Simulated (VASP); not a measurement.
Input of a VASP 6.6.1 run:

The input INCAR:

```
PREC = Accurate
ENCUT = 520
EDIFF = 1E-6
ISMEAR = 1
SIGMA = 0.27211386245988
LREAL = False
LASPH = True
NELM = 100
ALGO = Normal
ISIF = 2
LWAVE = False
LCHARG = False
GGA = CA
NBANDS = 30
```

KPOINTS

```
regular mesh
0
Gamma
  4 4 4
```

POSCAR

```
KMnF3
1.0
    4.1826790000      0.0000000000      0.0000000000
    0.0000000000      4.1826790000      0.0000000000
    0.0000000000      0.0000000000      4.1826790000
K Mn F
1 1 3
Direct
    0.5000000000      0.5000000000      0.5000000000
    0.0000000000      0.0000000000      0.0000000000
    0.5000000000      0.0000000000      0.0000000000
    0.0000000000      0.0000000000      0.5000000000
    0.0000000000      0.5000000000      0.0000000000
```

Potentials or basis: VASP PAW LDA potentials, release 64 (K_sv, Mn_pv, F).

Command:

```console
$ cat potpaw_LDA.64/K_sv/POTCAR potpaw_LDA.64/Mn_pv/POTCAR potpaw_LDA.64/F/POTCAR > POTCAR
$ mpirun -np 1 vasp_std > vasp.out
```

Task: What does it give for the pressure?

Result: -14.9 GPa.

Task: Predict the band gap on the k mesh.

Result: None (metal or under the smearing width).

Caveat: the k mesh is coarse (spacing up to 0.38 Å⁻¹), so the values aren't converged; an odd number of electrons without spin polarisation forces a metal; a magnetic or distorted state may lie lower; the run has no spin polarisation; semilocal functionals often make such compounds metallic where correlation or magnetic order opens a gap, which also shifts bond lengths. Spin polarisation is off, so any magnetic state and its effect on volume and gap are missing.

Cost: the LDA single point behind this (5 atoms in its input) took 7.3 s on one MPI rank of Intel Xeon 6975P-C (Granite Rapids). The host was shared, so the time is rough.
